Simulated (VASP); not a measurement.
# ZrSi2: pressure against volume, fitted and tested on a withheld row

The database entry behind the starting cell differs from later determinations by our own check (a about 0.3 % long), so it need not match the best structure at ambient conditions.

System: ZrSi2, 2 Zr and 4 Si in the cell, space group Cmcm. From the study “ZrSi2: structure and properties in VASP”.

Method: LDA; plane waves and PAW (Zr_sv, Si) (VASP 6.6.1). Settings shared by all rows: PAW datasets (Zr_sv, Si), PAW release LDA 64, 6×6×6 k-mesh, ENCUT 400 eV, ISMEAR 0, SIGMA 0.05 eV. Spin-orbit coupling is left out; it would split some degenerate bands. The k-sampling is coarse for a metal, so the Fermi level, pressures and the shape of the cell carry errors. No search among competing phases was made, and a listed structure need not be the one stable at ambient conditions. All values are for a static lattice at zero temperature.

Each row is one run; the cell is scaled evenly and the fractional positions agree within 0.0002.

Results; the value marked ? is withheld:

```
volume (Å³/atom)  pressure (GPa)
          15.078           10.15
          15.399            6.37
           15.72               ?
          16.041            0.01
          16.362           -2.72
          16.682           -5.19
          17.003           -7.46
```

Q: Fit the rows given and predict the pressure at volume = 15.72 Å³/atom.

**Law.** The bulk modulus is B = −dP/d ln V, and it changes with volume, so the pressure is fitted as a parabola in u = ln(V/16.041). In symbols, P = c0 + c1 u + c2 u², with pressure in GPa.

**Fit.** Least squares on 6 rows gives c0 = 0.012989, c1 = -144.97 and c2 = 293.995.

```
volume (Å³/atom)          u  computed     fit  computed − fit
          15.078  -0.061911     10.15  10.115           0.035
          15.399  -0.040845      6.37   6.425          -0.055
          16.041          0      0.01   0.013          -0.003
          16.362   0.019814     -2.72  -2.744           0.024
          16.682   0.039182     -5.19  -5.216           0.026
          17.003   0.058242     -7.46  -7.433          -0.027
```

At V = 16.041, where u = 0, the slope gives B = −dP/d ln V = 145 GPa. The fit crosses zero pressure at u = 9.0e-5, V = 16.04 Å³/atom.

Shape and fractional positions are held, so this modulus can lie above that of a cell free to relax.

**Prediction.** At volume = 15.72 Å³/atom, u = -0.020214, so the law predicts 3.064 GPa. The computed value is 3.04 GPa, 0.024 below the prediction (0.8 % of it). The row lies between fitted rows, so this is an interpolation. The miss is smaller than the rms residual of the fit, 0.032.

Wall times in the study that this comes from, which may hold more runs than are used here (VASP, SCF, LDA, ZrSi2, 6 atoms, k-mesh 6×6×6, cutoff 400 eV): 7 runs, 20 to 25 s each, on 4 MPI ranks of Intel Xeon Platinum 8259CL at 2.50GHz (Skylake/Cascade Lake), shared host.

[Lines on the potential files, build, host, timing and source positions are cut from VASP's logs without a mark.]

[Logs are printed without paths, hosts, clocks, repeated set-up lines and the standing remarks that a program may print on its own settings, such as how far it seeks lower states.]

[Hosts, paths, dates, database ids (printed as entryN), source tags and the programs' standing remarks are cut or masked in the printed files.]

[A measured line is paired with the nearest computed mode of its activity, which favours agreement.]

[In band tables of VASP the shares of atoms and orbitals are scaled to a sum of 1 inside the atoms' spheres.]
